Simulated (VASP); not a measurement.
# MnSe: how cutoff and mesh change the moments

How far do the magnetic moments of MnSe depend on cutoff and mesh? The starting structure is a measured crystal structure from the Crystallography Open Database. The reference starts from antiferromagnetic moments, in one pattern that fits into this cell.

Calculated with VASP 6.6.1; Kohn-Sham DFT with plane waves and PAW; PBEsol.

The database entry behind the starting cell differs from later determinations by our own check (about 0.4 % short), so it need not match the best structure at ambient conditions.

## (1) Starting point

Symmetry: Fm-3m, No. 225, cubic system. Conventional cell: a = 5.440 Å, b = 5.440 Å, c = 5.440 Å, α = 90.00°, β = 90.00°, γ = 90.00°. Nearest to Se lie 6 Mn at 2.72 Å. Nearest to Mn lie 6 Se at 2.72 Å. Farther neighbours and most contacts between anions are not listed.

## (2) Reference run

Contents of INCAR:

```
SYSTEM = MnSe
PREC = Accurate
ENCUT = 400
EDIFF = 1E-07
NELM = 200
ISMEAR = 0
SIGMA = 0.05
LREAL = .FALSE.
ALGO = Normal
GGA = PS
NBANDS = 27
ISPIN = 2
MAGMOM = 0 0 4.8 -4.8
LMAXMIX = 4
LORBIT = 11
LWAVE = .FALSE.
LCHARG = .FALSE.
KPAR = 8
LASPH = .TRUE.
```

Contents of POSCAR:

```
MnSe
1.0
    0.0000000000      2.7200000000      2.7200000000
    2.7200000000      0.0000000000      2.7200000000
    5.4400000000      5.4400000000      0.0000000000
Se Mn
2 2
Direct
    0.5000000000      0.5000000000      0.2500000000
    0.5000000000      0.5000000000      0.7500000000
    0.0000000000      0.0000000000      0.0000000000
    0.0000000000      0.0000000000      0.5000000000
```

Contents of KPOINTS:

```
Automatic mesh
0
Gamma
12 12 12
0 0 0
```

PAW data sets: Se and Mn_pv (PBE family, release 64).

On the command line:

```console
$ mpirun -np 8 vasp_std
```

Log:

```text
[banner, memory and clock lines left out]
running    8 mpi-ranks, on    1 nodes
 distrk:  each k-point on    1 cores,    8 groups
 distr:  one band on    1 cores,    1 groups

 POSCAR found type information on POSCAR SeMn
 POSCAR found :  2 types and       4 ions
|                                                                             |
|           W    W    AA    RRRRR   N    N  II  N    N   GGGG   !!!           |
|           W    W   A  A   R    R  NN   N  II  NN   N  G    G  !!!           |
|           W    W  A    A  R    R  N N  N  II  N N  N  G       !!!           |
|           W WW W  AAAAAA  RRRRR   N  N N  II  N  N N  G  GGG   !            |
|           WW  WW  A    A  R   R   N   NN  II  N   NN  G    G                |
|           W    W  A    A  R    R  N    N  II  N    N   GGGG   !!!           |
|                                                                             |
|     For optimal performance we recommend to set                             |
|       NCORE = 2 up to number-of-cores-per-socket                            |
|     NCORE specifies how many cores store one orbital (NPAR=cpu/NCORE).      |
|     This setting can greatly improve the performance of VASP for DFT.       |
|     The default, NCORE=1 might be grossly inefficient on modern             |
|     multi-core architectures or massively parallel machines. Do your        |
|     Unfortunately you need to use the default for GW and RPA                |
|     calculations (for HF NCORE is supported but not extensively tested      |
|     yet).                                                                   |
|                                                                             |

|                                                                             |
|               ----> ADVICE to this user running VASP <----                  |
|                                                                             |
|     You enforced a specific xc type in the INCAR file but a different       |
|     [... a line on the potential file left out ...]
|     I HOPE YOU KNOW WHAT YOU ARE DOING!                                     |
|                                                                             |

 LDA part: xc-table for (Slater+PW92), standard interpolation
 POSCAR, INCAR and KPOINTS ok, starting setup
 FFT: planning ... GRIDC
 FFT: planning ... GRID_SOFT
 FFT: planning ... GRID
 WAVECAR not read
 entering main loop
       N       E                     dE             d eps       ncg     rms          rms(c)
DAV:   1     0.314103111859E+03    0.31410E+03   -0.18355E+04 23212   0.122E+03
DAV:   2    -0.641991311934E+01   -0.32052E+03   -0.30980E+03 20798   0.361E+02
DAV:   3    -0.295430222512E+02   -0.23123E+02   -0.22690E+02 24223   0.100E+02
DAV:   4    -0.301329031902E+02   -0.58988E+00   -0.58810E+00 23329   0.155E+01
DAV:   5    -0.301402369385E+02   -0.73337E-02   -0.73324E-02 23500   0.208E+00    0.127E+01
DAV:   6    -0.280589105169E+02    0.20813E+01   -0.14784E+01 24067   0.371E+01    0.112E+01
DAV:   7    -0.281800535384E+02   -0.12114E+00   -0.17836E+00 21385   0.132E+01    0.641E+00
DAV:   8    -0.281852293870E+02   -0.51758E-02   -0.13054E-01 24146   0.257E+00    0.348E+00
DAV:   9    -0.281727101184E+02    0.12519E-01   -0.26956E-02 22364   0.165E+00    0.388E-01
DAV:  10    -0.281752883983E+02   -0.25783E-02   -0.64725E-03 21627   0.677E-01    0.193E-01
DAV:  11    -0.281754416006E+02   -0.15320E-03   -0.32560E-04 22420   0.124E-01    0.867E-02
DAV:  12    -0.281754850809E+02   -0.43480E-04   -0.68248E-05 22011   0.484E-02    0.517E-02
DAV:  13    -0.281755020366E+02   -0.16956E-04   -0.38532E-05 21378   0.323E-02    0.169E-02
DAV:  14    -0.281755012861E+02    0.75047E-06   -0.48382E-06 22073   0.119E-02    0.872E-03
DAV:  15    -0.281755011737E+02    0.11242E-06   -0.10528E-06 21978   0.688E-03    0.159E-03
DAV:  16    -0.281755010792E+02    0.94554E-07   -0.57274E-08 11736   0.244E-03
   1 F= -.28175501E+02 E0= -.28175501E+02  d E =-.308547E-17  mag=     0.0000
```

The job ended after 3.5 min (8 MPI ranks of AMD EPYC 7R43, shared host; peak memory 4 GiB).

The logs omit lines about the potential files and the build; timing stands in the text.

OUTCAR, selected parts (step 2):

```text
ion  position               nearest neighbor table
   1  0.500  0.500  0.250-   3 2.72   3 2.72   4 2.72   3 2.72   4 2.72   4 2.72
   2  0.500  0.500  0.750-   4 2.72   3 2.72   4 2.72   3 2.72   4 2.72   3 2.72
   3  0.000  0.000  0.000-   2 2.72   1 2.72   2 2.72   1 2.72   2 2.72   1 2.72
   4  0.000  0.000  0.500-   1 2.72   1 2.72   2 2.72   1 2.72   2 2.72   2 2.72

  LATTYP: Found a trigonal (rhomboedric) cell.
 ALAT       =     6.6626121004
 COS(alpha) =     0.8333333333

 Subroutine GETGRP returns: Found 12 space group operations
 (whereof 12 operations were pure point group operations)

The static configuration has the point symmetry D_3d.

 Found    189 irreducible k-points:

   k-points           NKPTS =    189   k-points in BZ     NKDIM =    189   number of bands    NBANDS=     27

   dimension x,y,z NGX =    28 NGY =   28 NGZ =   50
   dimension x,y,z NGXF=    56 NGYF=   56 NGZF=  100

   ENCUT  =  400.0 eV  29.40 Ry    5.42 a.u.   6.27  6.27 12.55*2*pi/ulx,y,z

   NELECT =      38.0000    total number of electrons

 k-points in reciprocal lattice and weights: Automatic mesh
   0.00000000  0.00000000  0.00000000       0.001
   0.08333333  0.00000000  0.00000000       0.003
   0.16666667  0.00000000  0.00000000       0.003
   0.25000000  0.00000000  0.00000000       0.003
   0.33333333  0.00000000  0.00000000       0.003
   0.41666667  0.00000000  0.00000000       0.003
   0.50000000  0.00000000  0.00000000       0.002
   0.08333333  0.08333333  0.00000000       0.003
   0.16666667  0.08333333  0.00000000       0.007
[...]
0.00000000  0.00000000  0.50000000       0.001
   0.50000000  0.00000000  0.50000000       0.002

 average (electrostatic) potential at core
       1 -52.8800       2 -52.8800       3 -69.3920       4 -69.3920

 E-fermi :   5.5645

 spin component 1
 k-point     1 :       0.0000    0.0000    0.0000
  band No.  band energies     occupation
    ...
     15       4.0267      1.00000
     16       4.0267      1.00000
     17       4.2104      1.00000
     18       4.2104      1.00000
     19       4.2157      1.00000
     20       6.2695      0.00000
     21       6.2695      0.00000
     22       6.3345      0.00000
     23       7.0324      0.00000
     24       7.7594      0.00000
    ...

 k-point     2 :       0.0833    0.0000    0.0000
  band No.  band energies     occupation
    ...
     15       3.5016      1.00000
     16       3.7021      1.00000
     17       3.7128      1.00000
     18       4.5133      1.00000
     19       4.5691      1.00000
     20       6.2541      0.00000
     21       6.3449      0.00000
     22       6.3550      0.00000
     23       7.3576      0.00000
     24       7.5227      0.00000
    ...

 k-point     3 :       0.1667    0.0000    0.0000
  band No.  band energies     occupation
    ...
     15       2.7744      1.00000
     16       3.1740      1.00000
     17       3.3813      1.00000
     18       4.7378      1.00000
     19       4.7857      1.00000
     20       6.1621      0.00000
     21       6.4348      0.00000
     22       6.5406      0.00000
     23       7.1244      0.00000
     24       7.1389      0.00000
    ...

 k-point     4 :       0.2500    0.0000    0.0000
  band No.  band energies     occupation
    ...
     15       2.5255      1.00000
     16       2.9351      1.00000
     17       3.1662      1.00000
     18       4.7150      1.00000
     19       4.7911      1.00000
     20       6.0524      0.00000
     21       6.5218      0.00000
     22       6.6421      0.00000
     23       7.1226      0.00000
     24       7.2226      0.00000
    ...

 k-point     5 :       0.3333    0.0000    0.0000
  band No.  band energies     occupation
    ...
     15       2.5032      1.00000
     16       2.8652      1.00000
     17       3.0051      1.00000
     18       4.5101      1.00000
     19       4.6983      1.00000
     20       5.9662      0.00000
     21       6.6172      0.00000
     22       6.6571      0.00000
     23       7.3995      0.00000
     24       7.4426      0.00000
    ...

 k-point     6 :       0.4167    0.0000    0.0000
  band No.  band energies     occupation
    ...
     15       2.4851      1.00000
     16       2.8295      1.00000
     17       2.8403      1.00000
     18       4.3070      1.00000
     19       4.6052      1.00000
     20       5.9008      0.00000
     21       6.6797      0.00000
     22       6.7175      0.00000
     23       6.8624      0.00000
     24       7.7468      0.00000
    ...

  Total       -2.7929759     -2.7929759     -2.7929759     -0.0438788      0.0438788      0.0438788
  in kB      -55.5918427    -55.5918427    -55.5918427     -0.8733700      0.8733700      0.8733700
  external PRESSURE =     -55.5918427 kB  Pullay stress =       0.0000000 kB

  energy-cutoff  :      400.00
  volume of cell :       80.49
      direct lattice vectors                 reciprocal lattice vectors
     0.000000000  2.720000000  2.720000000    -0.183823529  0.183823529  0.183823529
     2.720000000  0.000000000  2.720000000     0.183823529 -0.183823529  0.183823529
     5.440000000  5.440000000  0.000000000     0.091911765  0.091911765 -0.091911765

 POSITION                                       TOTAL-FORCE (eV/Angst)
 -----------------------------------------------------------------------------------
      2.72000      2.72000      2.72000         0.000000      0.000000      0.000000
      5.44000      5.44000      2.72000        -0.000000     -0.000000     -0.000000
      0.00000      0.00000      0.00000        -0.000000     -0.000000      0.000000
      2.72000      2.72000      0.00000         0.000000      0.000000      0.000000
 -----------------------------------------------------------------------------------
    total drift:                               -0.000000      0.000000      0.000000

  FREE ENERGIE OF THE ION-ELECTRON SYSTEM (eV)
  ---------------------------------------------------
  free  energy   TOTEN  =       -28.1755010792 eV

  energy  without entropy=      -28.1755010792  energy(sigma->0) =      -28.17550108

 total charge
# of ion       s       p       d       tot
------------------------------------------
    1        1.448   2.383   0.032   3.863
    2        1.448   2.383   0.032   3.863
    3        0.218   6.151   4.951  11.319
    4        0.218   6.151   4.951  11.319
--------------------------------------------------
tot          3.330  17.069   9.966  30.365

 magnetization (x)
# of ion       s       p       d       tot
------------------------------------------
    1        0.000   0.000   0.000   0.000
    2        0.000   0.000   0.000   0.000
    3        0.020   0.016   4.142   4.178
    4       -0.020  -0.016  -4.142  -4.178
--------------------------------------------------
tot          0.000   0.000   0.000   0.000

[... 1 further part left out ...]
```

The PAW data sets were made with PBE, which is usual practice but a small mismatch for other functionals. At this level the cell is under a tension of 5.6 GPa, so at these settings it is away from equilibrium.

Reference: the moments inside the Mn spheres have a mean size of 4.18 μB, and the cell carries 0.00 μB, with a gap of 0.57 eV on the mesh.

## (3) Run with a 6×6×6 mesh

Against step 2 the input has a 6×6×6 mesh.

INCAR is that of step 2.

POSCAR is that of step 2.

Contents of KPOINTS:

```
Automatic mesh
0
Gamma
6 6 6
0 0 0
```

On the command line:

```console
$ mpirun -np 8 vasp_std
```

Log:

```text
[banner, memory and clock lines left out]
running    8 mpi-ranks, on    1 nodes
[...]
[... a notice as in an earlier step ...]

 [... a notice as in an earlier step ...]

 LDA part: xc-table for (Slater+PW92), standard interpolation
 POSCAR, INCAR and KPOINTS ok, starting setup
[...]
entering main loop
       N       E                     dE             d eps       ncg     rms          rms(c)
DAV:   1     0.311724066091E+03    0.31172E+03   -0.18389E+04  3936   0.122E+03
DAV:   2    -0.661172238594E+01   -0.31834E+03   -0.30790E+03  3549   0.360E+02
DAV:   3    -0.295414482268E+02   -0.22930E+02   -0.22482E+02  4062   0.996E+01
DAV:   4    -0.301275895666E+02   -0.58614E+00   -0.58460E+00  3929   0.155E+01
[...]
DAV:  15    -0.281662157703E+02    0.95493E-07   -0.10279E-06  3725   0.648E-03    0.152E-03
DAV:  16    -0.281662156599E+02    0.11044E-06   -0.49549E-08  2007   0.226E-03    0.463E-04
DAV:  17    -0.281662156686E+02   -0.87794E-08   -0.15691E-08  1956   0.816E-04
   1 F= -.28166216E+02 E0= -.28166216E+02  d E =-.390065E-16  mag=     0.0000
```

It took 38 s on 8 MPI ranks; peak memory 2.1 GiB; 5 min of CPU time.

From OUTCAR (step 3):

```text
  Total       -2.7658577     -2.7658577     -2.7658577     -0.0574149      0.0574149      0.0574149
  in kB      -55.0520781    -55.0520781    -55.0520781     -1.1427959      1.1427959      1.1427959
  external PRESSURE =     -55.0520781 kB  Pullay stress =       0.0000000 kB

 POSITION                                       TOTAL-FORCE (eV/Angst)
 -----------------------------------------------------------------------------------
      2.72000      2.72000      2.72000        -0.000000     -0.000000     -0.000000
      5.44000      5.44000      2.72000         0.000000      0.000000      0.000000
      0.00000      0.00000      0.00000         0.000000      0.000000      0.000000
      2.72000      2.72000      0.00000        -0.000000     -0.000000     -0.000000
 -----------------------------------------------------------------------------------
    total drift:                               -0.000000      0.000000      0.000000

  FREE ENERGIE OF THE ION-ELECTRON SYSTEM (eV)
  ---------------------------------------------------
  free  energy   TOTEN  =       -28.1662156686 eV

  energy  without entropy=      -28.1662156686  energy(sigma->0) =      -28.16621567

 magnetization (x)
# of ion       s       p       d       tot
------------------------------------------
    1        0.000   0.000   0.000   0.000
    2        0.000   0.000   0.000   0.000
    3        0.021   0.016   4.144   4.180
    4       -0.021  -0.016  -4.144  -4.180
--------------------------------------------------
tot          0.000   0.000   0.000   0.000

[... 1 part as in an earlier step ...]

[... 2 further parts left out ...]
[key lines of the parts left out:]
E-fermi :   5.5650
```

A 6×6×6 mesh: the moments inside the Mn spheres have a mean size of 4.18 μB, and the cell carries 0.00 μB, with a gap of 0.57 eV on the mesh.

(Part 1 of 2 ends here.)

[Lines on the potential files, build, host, timing and source positions are cut from VASP's logs without a mark.]

[Logs are printed without paths, hosts, clocks, repeated set-up lines and the standing remarks that a program may print on its own settings, such as how far it seeks lower states.]

[Hosts, paths, dates, database ids (printed as entryN), source tags and the programs' standing remarks are cut or masked in the printed files.]
